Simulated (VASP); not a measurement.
# ZrGeSb (P4/nmm) in VASP: single point with PBEsol

Aim: the single point of ZrGeSb with PBEsol.

All numbers are computed with VASP 6.6.1; they aren't measurements. Logs are shortened: lines on timing, memory, paths and dates and some standing lists are left out, and cuts for length are marked.

## Step 1: The cell of the first run

It takes space group P4/nmm (No. 129, tetragonal). The conventional cell has a = 3.787 Å, b = 3.787 Å, c = 8.600 Å, α = 90.00°, β = 90.00°, γ = 90.00°. Zr (site symmetry 4mm) has 4 Ge at 2.86 Å and 5 Sb at 2.94 to 3.10 Å and 4 Zr at 3.79 Å within 3.8 Å. Ge (site symmetry -4m2) has 4 Ge at 2.68 Å and 4 Zr at 2.86 Å within 3.5 Å. Within 3.9 Å of Sb (site symmetry 4mm) lie 5 Zr at 2.94 to 3.10 Å and 8 Sb at 3.28 to 3.79 Å and 4 Ge at 3.85 Å.

## Step 2: Single point, PBEsol

INCAR reads:

```
SYSTEM = ZrGeSb
ALGO     = Normal         ! electronic algorithm
EDIFF    = 1E-6           ! SCF threshold, eV
ENCUT    = 520            ! plane-wave cutoff, eV
GGA      = PS             ! functional
ISIF     = 2              ! what is computed and relaxed
ISMEAR   = 0              ! smearing method
LASPH    = .True.         ! aspherical terms in the spheres
LCHARG   = .False.        ! write CHGCAR
LREAL    = .False.        ! projectors in reciprocal space
LWAVE    = .False.        ! write WAVECAR
NBANDS   = 40             ! bands
NELM     = 100            ! most SCF steps
PREC     = Accurate       ! precision mode
SIGMA    = 0.1            ! smearing width, eV
```

KPOINTS reads:

```
k-points
0
Gamma
  10 10 6
  0 0 0
```

POSCAR reads:

```
ZrGeSb
1.0
    3.7873822200      0.0000000000      0.0000000000
    0.0000000000      3.7873822200      0.0000000000
    0.0000000000      0.0000000000      8.6003661743
Zr Ge Sb
2 2 2
Direct
    0.5000000000      0.0000000000      0.2497237279
    0.0000000000      0.5000000000      0.7502762721
    0.5000000000      0.5000000000      0.0000000000
    0.0000000000      0.0000000000      0.0000000000
    0.5000000000      0.0000000000      0.6105707927
    0.0000000000      0.5000000000      0.3894292073
```

Potentials or basis: VASP PAW PBE potentials, release 64 (Zr_sv, Ge_d, Sb).

The run is started by

```
$ cat potpaw_PBE.64/Zr_sv/POTCAR potpaw_PBE.64/Ge_d/POTCAR potpaw_PBE.64/Sb/POTCAR > POTCAR
$ mpirun -np 1 vasp_std > vasp.out
```

OUTCAR:

```text
SYSTEM = ZrGeSb
   EDIFF = 1E-6
   ENCUT = 520
   GGA = PS
   ISIF = 2
   ISMEAR = 0
   LASPH = .True.
   LREAL = .False.
   NELM = 100
   PREC = Accurate

 ion  position               nearest neighbor table
   1  0.500  0.000  0.250-   3 2.86   4 2.86   3 2.86   4 2.86   6 2.94   6 2.94   6 2.94   6 2.94
                             5 3.10
   2  0.000  0.500  0.750-   3 2.86   4 2.86   4 2.86   3 2.86   5 2.94   5 2.94   5 2.94   5 2.94
                             6 3.10
   3  0.500  0.500  0.000-   4 2.68   4 2.68   4 2.68   4 2.68   2 2.86   2 2.86   1 2.86   1 2.86

   4  0.000  0.000  0.000-   3 2.68   3 2.68   3 2.68   3 2.68   2 2.86   1 2.86   1 2.86   2 2.86

   5  0.500  0.000  0.611-   2 2.94   2 2.94   2 2.94   2 2.94   1 3.10   6 3.28   6 3.28   6 3.28
                             6 3.28
   6  0.000  0.500  0.389-   1 2.94   1 2.94   1 2.94   1 2.94   2 3.10   5 3.28   5 3.28   5 3.28
                             5 3.28

  LATTYP: Found a simple tetragonal cell.
 ALAT       =     3.7873822200
 C/A-ratio  =     2.2707943573

  Lattice vectors:

 A1 = (   3.7873822200,   0.0000000000,   0.0000000000)
 A2 = (   0.0000000000,   3.7873822200,   0.0000000000)
 A3 = (   0.0000000000,   0.0000000000,   8.6003661743)

Analysis of symmetry for initial positions (statically):
=====================================================================
 Subroutine PRICEL returns:
 Original cell was already a primitive cell.

 Routine SETGRP: Setting up the symmetry group for a
 simple tetragonal supercell.

 Subroutine GETGRP returns: Found 16 space group operations
 (whereof  8 operations were pure point group operations)
 out of a pool of 16 trial point group operations.

The static configuration has the point symmetry D_2d.
 The point group associated with its full space group is D_4h.

Analysis of symmetry for dynamics (positions and initial velocities):
=====================================================================
 Subroutine PRICEL returns:
 Original cell was already a primitive cell.

 Routine SETGRP: Setting up the symmetry group for a
 simple tetragonal supercell.

 Subroutine GETGRP returns: Found 16 space group operations
 (whereof  8 operations were pure point group operations)
 out of a pool of 16 trial point group operations.

The dynamic configuration has the point symmetry D_2d.
 The point group associated with its full space group is D_4h.

 Subroutine INISYM returns: Found 16 space group operations
 (whereof  8 operations are pure point group operations),
 and found     1 'primitive' translations

----------------------------------------------------------------------------------------

                                     Primitive cell

  volume of cell :     123.3659

  direct lattice vectors                    reciprocal lattice vectors
     3.787382220  0.000000000  0.000000000     0.264034613  0.000000000  0.000000000
     0.000000000  3.787382220  0.000000000     0.000000000  0.264034613  0.000000000
     0.000000000  0.000000000  8.600366174     0.000000000  0.000000000  0.116274119

  length of vectors
     3.787382220  3.787382220  8.600366174     0.264034613  0.264034613  0.116274119

  position of ions in fractional coordinates (direct lattice)
     0.500000000  0.000000000  0.249723728
     0.000000000  0.500000000  0.750276272
     0.500000000  0.500000000  0.000000000
     0.000000000  0.000000000  0.000000000
     0.500000000  0.000000000  0.610570793
     0.000000000  0.500000000  0.389429207

  ion indices of the primitive-cell ions
   primitive index   ion index
                 1           1
                 2           2
                 3           3
                 4           4
                 5           5
                 6           6

----------------------------------------------------------------------------------------

 KPOINTS: k-points

Automatic generation of k-mesh.
 Grid dimensions read from file:
 generate k-points for:   10   10    6

 Generating k-lattice:

  Cartesian coordinates                     Fractional coordinates (reciprocal lattice)
     0.026403461  0.000000000  0.000000000     0.100000000  0.000000000  0.000000000
     0.000000000  0.026403461  0.000000000     0.000000000  0.100000000  0.000000000
     0.000000000  0.000000000  0.019379020     0.000000000  0.000000000  0.166666667

  Length of vectors
     0.026403461  0.026403461  0.019379020

  Shift w.r.t. Gamma in fractional coordinates (k-lattice)
     0.000000000  0.000000000  0.000000000

 Subroutine IBZKPT returns following result:
 ===========================================

 Found     84 irreducible k-points:

 Following reciprocal coordinates:
            Coordinates               Weight
  0.000000  0.000000  0.000000      1.000000
  0.100000  0.000000  0.000000      4.000000
  0.200000  0.000000  0.000000      4.000000
  0.300000  0.000000  0.000000      4.000000
  0.400000  0.000000  0.000000      4.000000
  0.500000  0.000000  0.000000      2.000000
[... 16 lines left out ...]
  0.100000  0.000000  0.166667      8.000000
  0.200000  0.000000  0.166667      8.000000
 [... further k-points ...]
   k-points           NKPTS =     84   k-points in BZ     NKDIM =     84   number of bands    NBANDS=     40
   number of dos      NEDOS =    301   number of ions     NIONS =      6
   total plane-waves  NPLWV =  50176
   dimension x,y,z NGX =    28 NGY =   28 NGZ =   64
   dimension x,y,z NGXF=    56 NGYF=   56 NGZF=  128
   ions per type =               2   2   2
   NGX,Y,Z   is equivalent  to a cutoff of  12.29, 12.29, 12.37 a.u.
   NGXF,Y,Z  is equivalent  to a cutoff of  24.58, 24.58, 24.74 a.u.
 SYSTEM =  ZrGeSb
   PREC   = accura    normal or accurate (medium, high low for compatibility)
   ISTART =      0    job   : 0-new  1-cont  2-samecut
   ICHARG =      2    charge: 1-file 2-atom 10-const
   ISPIN  =      1    spin polarized calculation?
   LNONCOLLINEAR =      F non collinear calculations
   LSORBIT =      F    spin-orbit coupling
   LASPH  =      T    aspherical Exc in radial PAW
   ENCUT  =  520.0 eV  38.22 Ry    6.18 a.u.   7.04  7.04 15.99*2*pi/ulx,y,z
   NELM   =    100;   NELMIN=  2; NELMDL= -5     # of ELM steps
   EDIFF  = 0.1E-05   stopping-criterion for ELM
   LREAL  =      F    real-space projection
   EDIFFG = 0.1E-04   stopping-criterion for IOM
   NSW    =      0    number of steps for IOM
   IBRION =     -1    ionic relax: 0-MD 1-quasi-New 2-CG
   NFREE  =      0    steps in history (QN), initial steepest desc. (CG)
   ISIF   =      2    stress and relaxation
   ISYM   =      2    0-nonsym 1-usesym 2-fastsym
   POTIM  = 0.5000    time-step for ionic-motion
   TEBEG  =    0.0;   TEEND  =   0.0 temperature during run
   PSTRESS=    0.0 pullay stress
   NELECT =      62.0000    total number of electrons
   NUPDOWN=      -1.0000    fix difference up-down
   EMIN   =  10.00;   EMAX   =-10.00  energy-range for DOS
   EFERMI =   0.00;   METHOD = LEGACY
   ISMEAR =     0;   SIGMA  =   0.10  broadening in eV -4-tet -1-fermi 0-gaus
   EFERMI_NEDOS =   21; number of points for ismear=-14 and -15
   IALGO  =     38    algorithm
   IMIX   =      4    mixing-type and parameters
     AMIX     =   0.40;   BMIX     =  1.00
     AMIX_MAG =   1.60;   BMIX_MAG =  1.00
  volume/ion in A,a.u.               =      20.56       138.75
  Fermi-wavevector in a.u.,A,eV,Ry     =   1.301588  2.459645 23.050069  1.694132
  Thomas-Fermi vector in A             =   2.432712
   LORBIT       =      0    0 simple, 1 ext, 2 COOP (PROOUT), +10 PAW based schemes
   GGA     = PS    functional components
   LHFCALC =     F    Hartree Fock is set to
   AEXX    =    0.0000 exact exchange contribution
   IVDW    =     0    specifies the selected vdW correction
   LEPSILON=     F    determine dielectric tensor
   LRPA    =     F    only Hartree local field effects (RPA)
 non-spin polarized calculation
 Gauss-broadening in eV      SIGMA  =   0.10
  energy-cutoff  :      520.00
  volume of cell :      123.37
 maximum number of plane-waves:      3352
   NGX = 15   NGY = 15   NGZ = 31

 number of electron      61.9999926 magnetization

 Free energy of the ion-electron system (eV)
  ---------------------------------------------------
  ext. energy  EPLUGINS =         0.00000000
  ---------------------------------------------------
  free energy    TOTEN  =       -41.24570306 eV

  energy without entropy =      -41.23528734  energy(sigma->0) =      -41.24049520

 E-fermi :   8.8426     XC(G=0): -11.4140

 val. band max:        8.8288391782   @ k =   0.2000   0.0000   0.1667
 cond. band min:       8.8485114006   @ k =   0.2000   0.1000   0.5000
 fundamental gap:      0.0196722225
 Fermi energy:         8.8426077922

 k-point     1 :       0.0000    0.0000    0.0000
  band No.  band energies     occupation
      1     -39.5764      2.00000
      2     -39.5758      2.00000
      3     -17.7614      2.00000
      4     -17.7360      2.00000
      5     -17.6381      2.00000
      6     -17.6381      2.00000
[... 32 lines left out ...]
     39      13.6373      0.00000
     40      13.9748      0.00000

 k-point     2 :       0.1000    0.0000    0.0000
  band No.  band energies     occupation
      1     -39.5758      2.00000
      2     -39.5752      2.00000
      3     -17.7595      2.00000
      4     -17.7353      2.00000
      5     -17.6505      2.00000
      6     -17.6489      2.00000
[... 32 lines left out ...]
     39      13.5999      0.00000
     40      13.8437      0.00000

 k-point     3 :       0.2000    0.0000    0.0000
  band No.  band energies     occupation
      1     -39.5741      2.00000
      2     -39.5736      2.00000
      3     -17.7543      2.00000
      4     -17.7336      2.00000
      5     -17.6826      2.00000
      6     -17.6813      2.00000
[... 853 lines left out ...]
  band No.  band energies     occupation
      1     -39.5758      2.00000
      2     -39.5752      2.00000
      3     -17.7580      2.00000
      4     -17.7368      2.00000
      5     -17.6511      2.00000
      6     -17.6482      2.00000
[... 32 lines left out ...]
     39      13.1808      0.00000
     40      13.9437      0.00000

 k-point    24 :       0.2000    0.0000    0.1667
  band No.  band energies     occupation
      1     -39.5741      2.00000
      2     -39.5737      2.00000
      3     -17.7531      2.00000
      4     -17.7349      2.00000
      5     -17.6833      2.00000
      6     -17.6806      2.00000
[... 32 lines left out ...]
     39      13.1189      0.00000
     40      13.5182      0.00000

 [... further k-points ...]
[... 5 lines left out ...]
  --------------------------------------------------------------------------------------
  -------------------------------------------------------------------------------------
  Total        0.0993728      0.0993728      0.0938534      0.0000000      0.0000000      0.0000000
  in kB        1.2905740      1.2905740      1.2188918      0.0000000      0.0000000      0.0000000
  external PRESSURE =       1.2666800 kB  Pullay stress =       0.0000000 kB

 VOLUME and BASIS-vectors are now :
 -----------------------------------------------------------------------------
  energy-cutoff  :      520.00
  volume of cell :      123.37
      direct lattice vectors                 reciprocal lattice vectors
     3.787382220  0.000000000  0.000000000     0.264034613  0.000000000  0.000000000
     0.000000000  3.787382220  0.000000000     0.000000000  0.264034613  0.000000000
     0.000000000  0.000000000  8.600366174     0.000000000  0.000000000  0.116274119

 POSITION                                       TOTAL-FORCE (eV/Angst)
 -----------------------------------------------------------------------------------
      1.89369      0.00000      2.14772        -0.000000      0.000000     -0.012487
      0.00000      1.89369      6.45265         0.000000      0.000000      0.012487
      1.89369      1.89369      0.00000         0.000000      0.000000      0.000000
      0.00000      0.00000      0.00000         0.000000     -0.000000      0.000000
      1.89369      0.00000      5.25113         0.000000     -0.000000     -0.001618
      0.00000      1.89369      3.34923         0.000000      0.000000      0.001618
 -----------------------------------------------------------------------------------
    total drift:                                0.000000      0.000000     -0.000000

  FREE ENERGIE OF THE ION-ELECTRON SYSTEM (eV)
  ---------------------------------------------------
  free  energy   TOTEN  =       -41.2457030593 eV

  energy  without entropy=      -41.2352873424  energy(sigma->0) =      -41.24049520
```

It took 5 min on 1 thread of Intel Xeon Platinum 8488C (Sapphire Rapids), shared host; peak memory 0.48 GiB.

What came out:

| Item | Value |
| --- | --- |
| Free energy | -41.2457 eV |
| Pressure | 0.1 GPa |
| Largest force | 0.012 eV/Å |
| Band gap on the k mesh | zero (bands 31 and 32 overlap by 2.30 eV) |

Forces in eV/Å, atoms in the order of the input:
```
Zr   0.000  0.000 -0.012
Zr   0.000  0.000  0.012
Ge   0.000  0.000  0.000
Ge   0.000  0.000  0.000
Sb   0.000  0.000 -0.002
Sb   0.000  0.000  0.002
```

Caveat: the PAW data sets were made with another functional, which shifts forces and pressure a little; spin-orbit coupling is left out, which moves the levels of the heavy elements.
